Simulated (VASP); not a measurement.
# A VASP study of VO2 (PBEsol + U): structure first, properties next, part 9 of 14

What structure does VO2 take at this level, and what are its properties? The start is a cell from a database of measured crystal structures.

VASP 6.6.1, plane waves and PAW; the level of theory is named at each step.

Still holding for the runs below: The magnetic order is the lowest of the few collinear ones that converged above; longer or canted patterns were not tried.

So far, gap on the k-mesh (eV): step 2 (magnetic order: ferromagnetic) 1.48; step 3 (magnetic order: antiferromagnetic within the cell) 1.76; step 6 (magnetic order: antiferromagnetic, q = (1/2, 1/2, 0)) 1.57; step 9 (full relaxation (PBEsol + U)) 1.29; step 10 (second relaxation) 1.25.

The database entry behind the starting cell differs from later determinations by our own check (a about 0.6 % short), so it need not match the best structure at ambient conditions.

### Step 11. Single point with fields (PBEsol + U)

Level of this step: PBEsol, DFT+U (V d 5 eV), spin-polarised from a ferromagnetic start; plane waves and PAW (V_sv, O) (VASP).

A single point on the relaxed cell gives a clean self-consistent state, with density, ELF and potential written out.

INCAR reads:

```
SYSTEM = VO2
PREC = Accurate
ENCUT = 520
EDIFF = 1E-06
NELM = 100
ISMEAR = 0
SIGMA = 0.05
LREAL = .FALSE.
ALGO = Normal
GGA = PS
NBANDS = 36
ISPIN = 2
MAGMOM = 1.07 1.07 -0.05 -0.05 -0.05 -0.05
LDAU = .TRUE.
LDAUTYPE = 2
LDAUL = 2 -1
LDAUU = 5 0
LDAUJ = 0 0
LDAUPRINT = 1
LASPH = .TRUE.
LMAXMIX = 4
LORBIT = 11
LWAVE = .FALSE.
LCHARG = .TRUE.
ISIF = 2
LELF = .TRUE.
LVHAR = .TRUE.
```

POSCAR reads:

```
VO2
1.0
    4.4775471538      0.0000000000      0.0000000000
    0.0000000000      4.4775471538      0.0000000000
    0.0000000000      0.0000000000      3.0190919080
V O
2 4
Direct
    0.0000000000      0.0000000000      0.0000000000
    0.5000000000      0.5000000000      0.5000000000
    0.3003669100      0.3003669100      0.0000000000
    0.1996330900      0.8003669100      0.5000000000
    0.6996330900      0.6996330900      0.0000000000
    0.8003669100      0.1996330900      0.5000000000
```

KPOINTS reads:

```
Automatic mesh
0
Gamma
5 5 7
0 0 0
```

PAW data sets: V_sv and O (PBE family, release 64).

The run is started by

```bash
> mpirun -np 8 vasp_std
```

Output:

```text
[banner, memory and clock lines left out]
running    8 mpi-ranks, on    1 nodes
 distrk:  each k-point on    8 cores,    1 groups
 distr:  one band on    1 cores,    8 groups

 POSCAR found type information on POSCAR V O
 POSCAR found :  2 types and       6 ions
 [... a notice as in an earlier step ...]

 [... a notice as in an earlier step ...]

 LDA part: xc-table for (Slater+PW92), standard interpolation
|                                                                             |
|           W    W    AA    RRRRR   N    N  II  N    N   GGGG   !!!           |
|           W    W   A  A   R    R  NN   N  II  NN   N  G    G  !!!           |
|           W    W  A    A  R    R  N N  N  II  N N  N  G       !!!           |
|           W WW W  AAAAAA  RRRRR   N  N N  II  N  N N  G  GGG   !            |
|           WW  WW  A    A  R   R   N   NN  II  N   NN  G    G                |
|           W    W  A    A  R    R  N    N  II  N    N   GGGG   !!!           |
|                                                                             |
|     The number of bands has been changed from the values supplied in        |
|     The orbitals not found in the WAVECAR file will be initialized with     |
|     random numbers, which is usually adequate. For correlated               |
|     calculations, however, you should redo the groundstate calculation.     |
|     I found NBANDS = 36. Now, NBANDS = 40.                                  |
|                                                                             |

 POSCAR, INCAR and KPOINTS ok, starting setup
 FFT: planning ... GRIDC
 FFT: planning ... GRID_SOFT
 FFT: planning ... GRID
 WAVECAR not read
 entering main loop
       N       E                     dE             d eps       ncg     rms          rms(c)
DAV:   1     0.608486483743E+03    0.60849E+03   -0.26424E+04  3856   0.135E+03
DAV:   2    -0.189925122434E+02   -0.62748E+03   -0.58713E+03  4120   0.438E+02
DAV:   3    -0.623032592158E+02   -0.43311E+02   -0.42742E+02  4504   0.126E+02
DAV:   4    -0.627872077764E+02   -0.48395E+00   -0.48365E+00  4056   0.144E+01
DAV:   5    -0.627909227196E+02   -0.37149E-02   -0.37147E-02  4472   0.134E+00    0.446E+01
DAV:   6    -0.481187728768E+02    0.14672E+02   -0.57344E+01  4488   0.699E+01    0.223E+01
DAV:   7    -0.470830927835E+02    0.10357E+01   -0.22155E+01  4024   0.476E+01    0.190E+01
DAV:   8    -0.465342763442E+02    0.54882E+00   -0.18225E+00  4208   0.130E+01    0.819E+00
DAV:   9    -0.463811796264E+02    0.15310E+00   -0.57438E-01  4256   0.828E+00    0.235E+00
DAV:  10    -0.464732606595E+02   -0.92081E-01   -0.11751E-01  4104   0.259E+00    0.169E+00
DAV:  11    -0.464949963565E+02   -0.21736E-01   -0.17399E-02  4256   0.123E+00    0.489E-01
DAV:  12    -0.464964962550E+02   -0.14999E-02   -0.87456E-03  4296   0.798E-01    0.197E-01
DAV:  13    -0.464966175770E+02   -0.12132E-03   -0.44153E-04  4168   0.175E-01    0.995E-02
DAV:  14    -0.464967148500E+02   -0.97273E-04   -0.19867E-04  4176   0.928E-02    0.411E-02
DAV:  15    -0.464967282185E+02   -0.13368E-04   -0.23764E-05  4120   0.494E-02    0.289E-02
DAV:  16    -0.464967358512E+02   -0.76327E-05   -0.13455E-05  4048   0.358E-02    0.747E-03
DAV:  17    -0.464967363814E+02   -0.53016E-06   -0.13740E-06  3128   0.996E-03
   1 F= -.46496736E+02 E0= -.46496736E+02  d E =-.621240E-36  mag=     2.0000
```

It took 26 s on 8 MPI ranks of AMD EPYC 7R43, shared host; peak memory 0.83 GiB.

OUTCAR, selected parts (step 11):

```text
   k-points           NKPTS =     24   k-points in BZ     NKDIM =     24   number of bands    NBANDS=     40

   ENCUT  =  520.0 eV  38.22 Ry    6.18 a.u.   8.33  8.33  5.61*2*pi/ulx,y,z

   NELECT =      50.0000    total number of electrons

atom =   1  type =  1  l = 2

 onsite density matrix

spin component  1

  0.5455  0.0000  0.2543  0.0000 -0.0000
  0.0000  0.2127  0.0000 -0.0798  0.0000
  0.2543  0.0000  0.7726  0.0000  0.0000
  0.0000 -0.0798  0.0000  0.2127  0.0000
 -0.0000  0.0000  0.0000  0.0000  0.1570

spin component  2

  0.2272  0.0000 -0.1169  0.0000  0.0000
  0.0000  0.1826  0.0000 -0.0805  0.0000
 -0.1169  0.0000  0.1298  0.0000  0.0000
  0.0000 -0.0805  0.0000  0.1826  0.0000
  0.0000  0.0000  0.0000  0.0000  0.1144

 occupancies and eigenvectors

  o =  0.0519  v =  0.0000  0.0000  0.0000  0.0000  0.0000 -0.5547 -0.0000 -0.8320  0.0000  0.0000      0.0000  0.0000  0.0000  0.0000  0.0000  0.0000  0.0000  0.0000  0.0000  0.0000
  o =  0.1021  v =  0.0000  0.0000  0.0000  0.0000  0.0000  0.0000 -0.7071  0.0000 -0.7071 -0.0000      0.0000  0.0000  0.0000  0.0000  0.0000  0.0000  0.0000  0.0000  0.0000  0.0000
  o =  0.1144  v =  0.0000  0.0000  0.0000  0.0000  0.0000 -0.0000  0.0000 -0.0000  0.0000 -1.0000      0.0000  0.0000  0.0000  0.0000  0.0000  0.0000  0.0000  0.0000  0.0000  0.0000
  o =  0.1330  v =  0.0000 -0.7071  0.0000 -0.7071  0.0000  0.0000  0.0000  0.0000  0.0000  0.0000      0.0000  0.0000  0.0000  0.0000  0.0000  0.0000  0.0000  0.0000  0.0000  0.0000
  o =  0.1570  v =  0.0000  0.0000 -0.0000  0.0000  1.0000  0.0000  0.0000  0.0000  0.0000  0.0000      0.0000  0.0000  0.0000  0.0000  0.0000  0.0000  0.0000  0.0000  0.0000  0.0000
  o =  0.2631  v =  0.0000  0.0000  0.0000  0.0000  0.0000  0.0000 -0.7071  0.0000  0.7071 -0.0000      0.0000  0.0000  0.0000  0.0000  0.0000  0.0000  0.0000  0.0000  0.0000  0.0000
  o =  0.2925  v =  0.0000 -0.7071  0.0000  0.7071  0.0000  0.0000  0.0000  0.0000  0.0000  0.0000      0.0000  0.0000  0.0000  0.0000  0.0000  0.0000  0.0000  0.0000  0.0000  0.0000
  o =  0.3051  v =  0.0000  0.0000  0.0000  0.0000  0.0000 -0.8320 -0.0000  0.5547  0.0000  0.0000      0.0000  0.0000  0.0000  0.0000  0.0000  0.0000  0.0000  0.0000  0.0000  0.0000
  o =  0.3805  v = -0.8390  0.0000  0.5442  0.0000  0.0000  0.0000  0.0000  0.0000  0.0000  0.0000      0.0000  0.0000  0.0000  0.0000  0.0000  0.0000  0.0000  0.0000  0.0000  0.0000
  o =  0.9376  v = -0.5442 -0.0000 -0.8390  0.0000 -0.0000  0.0000  0.0000  0.0000  0.0000  0.0000      0.0000  0.0000  0.0000  0.0000  0.0000  0.0000  0.0000  0.0000  0.0000  0.0000

atom =   2  type =  1  l = 2

 onsite density matrix

spin component  1

  0.5455  0.0000 -0.2543  0.0000  0.0000
  0.0000  0.2127  0.0000  0.0798  0.0000
 -0.2543  0.0000  0.7726  0.0000  0.0000
  0.0000  0.0798  0.0000  0.2127  0.0000
  0.0000  0.0000  0.0000  0.0000  0.1570

spin component  2

  0.2272  0.0000  0.1169  0.0000 -0.0000
  0.0000  0.1826  0.0000  0.0805  0.0000
  0.1169  0.0000  0.1298  0.0000  0.0000
  0.0000  0.0805  0.0000  0.1826  0.0000
 -0.0000  0.0000  0.0000  0.0000  0.1144

 occupancies and eigenvectors

  o =  0.0519  v =  0.0000  0.0000  0.0000  0.0000  0.0000 -0.5547 -0.0000  0.8320  0.0000 -0.0000      0.0000  0.0000  0.0000  0.0000  0.0000  0.0000  0.0000  0.0000  0.0000  0.0000
  o =  0.1021  v =  0.0000  0.0000  0.0000  0.0000  0.0000  0.0000 -0.7071  0.0000  0.7071  0.0000      0.0000  0.0000  0.0000  0.0000  0.0000  0.0000  0.0000  0.0000  0.0000  0.0000
  o =  0.1144  v =  0.0000  0.0000  0.0000  0.0000  0.0000 -0.0000  0.0000  0.0000  0.0000  1.0000      0.0000  0.0000  0.0000  0.0000  0.0000  0.0000  0.0000  0.0000  0.0000  0.0000
  o =  0.1330  v =  0.0000  0.7071  0.0000 -0.7071  0.0000  0.0000  0.0000  0.0000  0.0000  0.0000      0.0000  0.0000  0.0000  0.0000  0.0000  0.0000  0.0000  0.0000  0.0000  0.0000
  o =  0.1570  v =  0.0000  0.0000  0.0000  0.0000 -1.0000  0.0000  0.0000  0.0000  0.0000  0.0000      0.0000  0.0000  0.0000  0.0000  0.0000  0.0000  0.0000  0.0000  0.0000  0.0000
  o =  0.2631  v =  0.0000  0.0000  0.0000  0.0000  0.0000  0.0000 -0.7071  0.0000 -0.7071  0.0000      0.0000  0.0000  0.0000  0.0000  0.0000  0.0000  0.0000  0.0000  0.0000  0.0000
  o =  0.2925  v =  0.0000 -0.7071  0.0000 -0.7071 -0.0000  0.0000  0.0000  0.0000  0.0000  0.0000      0.0000  0.0000  0.0000  0.0000  0.0000  0.0000  0.0000  0.0000  0.0000  0.0000
  o =  0.3051  v =  0.0000  0.0000  0.0000  0.0000  0.0000 -0.8320 -0.0000 -0.5547  0.0000 -0.0000      0.0000  0.0000  0.0000  0.0000  0.0000  0.0000  0.0000  0.0000  0.0000  0.0000
  o =  0.3805  v = -0.8390  0.0000 -0.5442  0.0000 -0.0000  0.0000  0.0000  0.0000  0.0000  0.0000      0.0000  0.0000  0.0000  0.0000  0.0000  0.0000  0.0000  0.0000  0.0000  0.0000
  o =  0.9376  v = -0.5442 -0.0000  0.8390  0.0000  0.0000  0.0000  0.0000  0.0000  0.0000  0.0000      0.0000  0.0000  0.0000  0.0000  0.0000  0.0000  0.0000  0.0000  0.0000  0.0000

 E-fermi :   5.4837

 spin component 1
 k-point     1 :       0.0000    0.0000    0.0000
  band No.  band energies     occupation
    ...
     22       3.3859      1.00000
     23       4.0628      1.00000
     24       4.4893      1.00000
     25       4.4893      1.00000
     26       5.0538      1.00000
     27       6.5128      0.00000
     28       6.6277      0.00000
     29       6.6277      0.00000
     30       7.3931      0.00000
     31       8.6905      0.00000
    ...

 k-point     2 :       0.2000    0.0000    0.0000
  band No.  band energies     occupation
    ...
     22       3.5149      1.00000
     23       3.7261      1.00000
     24       3.9548      1.00000
     25       4.3068      1.00000
     26       4.8761      1.00000
     27       6.8058      0.00000
     28       6.8073      0.00000
     29       6.9163      0.00000
     30       7.8907      0.00000
     31       8.4984      0.00000
    ...

  Total       -0.0238694     -0.0238694      0.0089396      0.0000000      0.0000000      0.0000000
  in kB       -0.6318222     -0.6318222      0.2366302      0.0000000      0.0000000      0.0000000
  external PRESSURE =      -0.3423381 kB  Pullay stress =       0.0000000 kB

 POSITION                                       TOTAL-FORCE (eV/Angst)
 -----------------------------------------------------------------------------------
      0.00000      0.00000      0.00000         0.000000      0.000000     -0.000000
      2.23877      2.23877      1.50955         0.000000      0.000000     -0.000000
      1.34491      1.34491      0.00000         0.003247      0.003247      0.000000
      0.89387      3.58368      1.50955        -0.003247      0.003247      0.000000
      3.13264      3.13264      0.00000        -0.003247     -0.003247     -0.000000
      3.58368      0.89387      1.50955         0.003247     -0.003247     -0.000000
 -----------------------------------------------------------------------------------
    total drift:                                0.000000      0.000000      0.000000

  FREE ENERGIE OF THE ION-ELECTRON SYSTEM (eV)
  ---------------------------------------------------
  free  energy   TOTEN  =       -46.4967363814 eV

  energy  without entropy=      -46.4967363814  energy(sigma->0) =      -46.49673638

[... 6 parts as in an earlier step ...]

[... 15 further parts left out ...]
```

With spin, VASP writes an ELF for each channel.

This step gave:

```yaml
electronic_steps: 17
bands: 40
fermi_energy: 5.484 eV
pressure: -0.03423 GPa
gap_on_the_k_mesh: 1.247 eV
```

Valence electrons inside each PAW sphere by angular momentum. Sphere charges, by row:

| atom | s (e) | p (e) | d (e) | tot (e) |
| --- | --- | --- | --- | --- |
| V1 | 2.293 | 6.343 | 2.706 | 11.34 |
| V2 | 2.293 | 6.343 | 2.706 | 11.34 |
| O3 | 1.563 | 3.488 | 0 | 5.051 |
| O4 | 1.563 | 3.488 | 0 | 5.051 |
| O5 | 1.563 | 3.488 | 0 | 5.051 |
| O6 | 1.563 | 3.488 | 0 | 5.051 |

Spin density in the ab plane at fractional z = 0.000, with atoms of V and O within 0.2 Å of it.

Values in e/Å³, 14 rows by 14 columns, each cell a mean:
```
 1.1  1.2  0.4  0.1  0.0  0.0  0.0  0.0  0.0  0.0  0.0  0.0  0.1  0.4
 0.5  0.7  0.3  0.1  0.0  0.0  0.0  0.0  0.0  0.0  0.0  0.0  0.0  0.1
 0.1  0.2  0.1  0.0  0.0  0.0  0.0  0.0  0.0 -0.1  0.0  0.0  0.0  0.0
 0.0  0.0  0.0  0.0  0.0  0.0  0.0  0.0  0.0 -0.1 -0.1  0.0  0.0  0.0
 0.0  0.0  0.0  0.0  0.0  0.0  0.0  0.0  0.0 -0.1 -0.1 -0.1  0.0  0.0
 0.0  0.0  0.0  0.0  0.0  0.0  0.0  0.0  0.0  0.0  0.0  0.0  0.0  0.0
 0.0  0.0  0.0  0.0  0.0  0.0  0.0  0.0  0.0  0.0  0.0  0.0  0.0  0.0
 0.0  0.0  0.0  0.0  0.0  0.0  0.0  0.0  0.0  0.0  0.0  0.0  0.0  0.0
 0.0  0.0  0.0 -0.1 -0.1  0.0  0.0  0.0  0.0  0.0  0.0  0.0  0.0  0.0
 0.0  0.0  0.0 -0.1 -0.1 -0.1  0.0  0.0  0.0  0.0  0.0  0.0  0.0  0.0
 0.0  0.0  0.0  0.0 -0.1 -0.1  0.0  0.0  0.0  0.0  0.0  0.0  0.1  0.1
 0.1  0.0  0.0  0.0  0.0  0.0  0.0  0.0  0.0  0.0  0.0  0.1  0.3  0.4
 0.6  0.1  0.0  0.0  0.0  0.0  0.0  0.0  0.0  0.0  0.0  0.2  0.7  1.2
 1.2  0.6  0.1  0.0  0.0  0.0  0.0  0.0  0.0  0.0  0.0  0.1  0.5  1.1
```
Columns run along a (4.5 Å), rows up along b (4.5 Å). Atoms in or near the plane, at fractional coordinates: V at (0.00, 0.00), O at (0.30, 0.30), O at (0.70, 0.70).

ELF of up spins in the ab plane at fractional z = 0.000, with atoms of V and O within 0.2 Å of it. It is the smooth field of the valence electrons, not physical close to the nuclei.

Values, 14 rows by 14 columns, each cell a mean:
```
0.64 0.70 0.57 0.17 0.07 0.03 0.03 0.09 0.29 0.42 0.33 0.19 0.53 0.69
0.61 0.67 0.53 0.18 0.06 0.03 0.07 0.33 0.65 0.76 0.73 0.45 0.37 0.53
0.24 0.34 0.25 0.11 0.05 0.03 0.18 0.58 0.81 0.80 0.80 0.78 0.45 0.19
0.08 0.09 0.08 0.05 0.03 0.04 0.27 0.68 0.80 0.57 0.51 0.80 0.73 0.33
0.08 0.04 0.03 0.03 0.03 0.05 0.22 0.59 0.78 0.60 0.57 0.80 0.76 0.42
0.04 0.02 0.04 0.10 0.12 0.09 0.11 0.33 0.69 0.78 0.80 0.81 0.65 0.29
0.02 0.10 0.30 0.50 0.53 0.37 0.15 0.12 0.33 0.59 0.68 0.58 0.33 0.09
0.07 0.33 0.65 0.78 0.79 0.71 0.41 0.15 0.11 0.22 0.27 0.18 0.07 0.03
0.16 0.54 0.80 0.77 0.66 0.74 0.71 0.37 0.09 0.05 0.04 0.03 0.03 0.03
0.15 0.55 0.82 0.67 0.43 0.66 0.79 0.53 0.12 0.03 0.03 0.05 0.06 0.07
0.12 0.33 0.74 0.78 0.67 0.77 0.78 0.50 0.10 0.03 0.05 0.11 0.18 0.17
0.44 0.34 0.39 0.74 0.82 0.80 0.65 0.30 0.04 0.03 0.08 0.25 0.53 0.57
0.66 0.64 0.34 0.33 0.55 0.54 0.33 0.10 0.02 0.04 0.09 0.34 0.67 0.70
0.58 0.66 0.44 0.12 0.15 0.16 0.07 0.02 0.04 0.08 0.08 0.24 0.61 0.64
```
Columns run along a (4.5 Å), rows up along b (4.5 Å). Atoms in or near the plane, at fractional coordinates: V at (0.00, 0.00), O at (0.30, 0.30), O at (0.70, 0.70).

Valence density in the ab plane at fractional z = 0.000, with atoms of V and O within 0.2 Å of it. It is the smooth field of the valence electrons, not physical close to the nuclei.

Ten even steps from '_' (0 e/Å³) to '@' (13 e/Å³), each cell a mean:
```
%%++..__________________::**
--::____________________..::
__________________::::..____
________________::==++::____
________________..====::____
__________________..::______
____________________________
________..__________________
______::==::________________
____..==++==..______________
______::==::________________
....____..________________..
**--..__________________::++
@@**..__________________--%%
```
Columns run along a (4.5 Å), rows up along b (4.5 Å). Atoms in or near the plane, at fractional coordinates: V at (0.00, 0.00), O at (0.30, 0.30), O at (0.70, 0.70).

In this run the pressure is -0.03 GPa, small enough to go on.

(Continued in part 10 of 14.)

[Lines on the potential files, build, host, timing and source positions are cut from VASP's logs without a mark.]

[Logs are printed without paths, hosts, clocks, repeated set-up lines and the standing remarks that a program may print on its own settings, such as how far it seeks lower states.]

[Hosts, paths, dates, database ids (printed as entryN), source tags and the programs' standing remarks are cut or masked in the printed files.]

[A measured line is paired with the nearest computed mode of its activity, which favours agreement.]

[In band tables of VASP the shares of atoms and orbitals are scaled to a sum of 1 inside the atoms' spheres.]
